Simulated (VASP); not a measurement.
Input of a VASP 6.6.1 run:

The input INCAR:

```
  ALGO = Normal
  EDIFF = 1E-6
  ENCUT = 520
  GGA = PE
  ISIF = 2
  ISMEAR = 0
  LASPH = True
  LCHARG = True
  LELF = True
  LREAL = False
  LVHAR = True
  LWAVE = False
  NBANDS = 10
  NELM = 100
  PREC = Accurate
  SIGMA = 0.1
```

Contents of KPOINTS:

```
k-points
0
Gamma
  20 20 20
```

File POSCAR:

```
LiH2
1.0
   -1.7759124019      1.7759124019      1.5733078218
    1.7759124019     -1.7759124019      1.5733078218
    1.7759124019      1.7759124019     -1.5733078218
Li H
1 2
Direct
    0.0000000000      0.0000000000      0.0000000000
    0.2500000000      0.7500000000      0.5000000000
    0.7500000000      0.2500000000      0.5000000000
```

Potentials or basis: VASP PAW PBE potentials, release 64 (Li_sv, H).

The run is started by

```sh
$ cat potpaw_PBE.64/Li_sv/POTCAR potpaw_PBE.64/H/POTCAR > POTCAR
$ mpirun -np 1 vasp_std > vasp.out
```

Predict the band gap on the k mesh.

none (metal or under the smearing width).

Run time: the PBE single point behind this (3 atoms in its input) needed 74 s of wall time on one MPI rank of Intel Xeon Platinum 8259CL (Skylake/Cascade Lake). The host was shared with other jobs, which can slow a run.
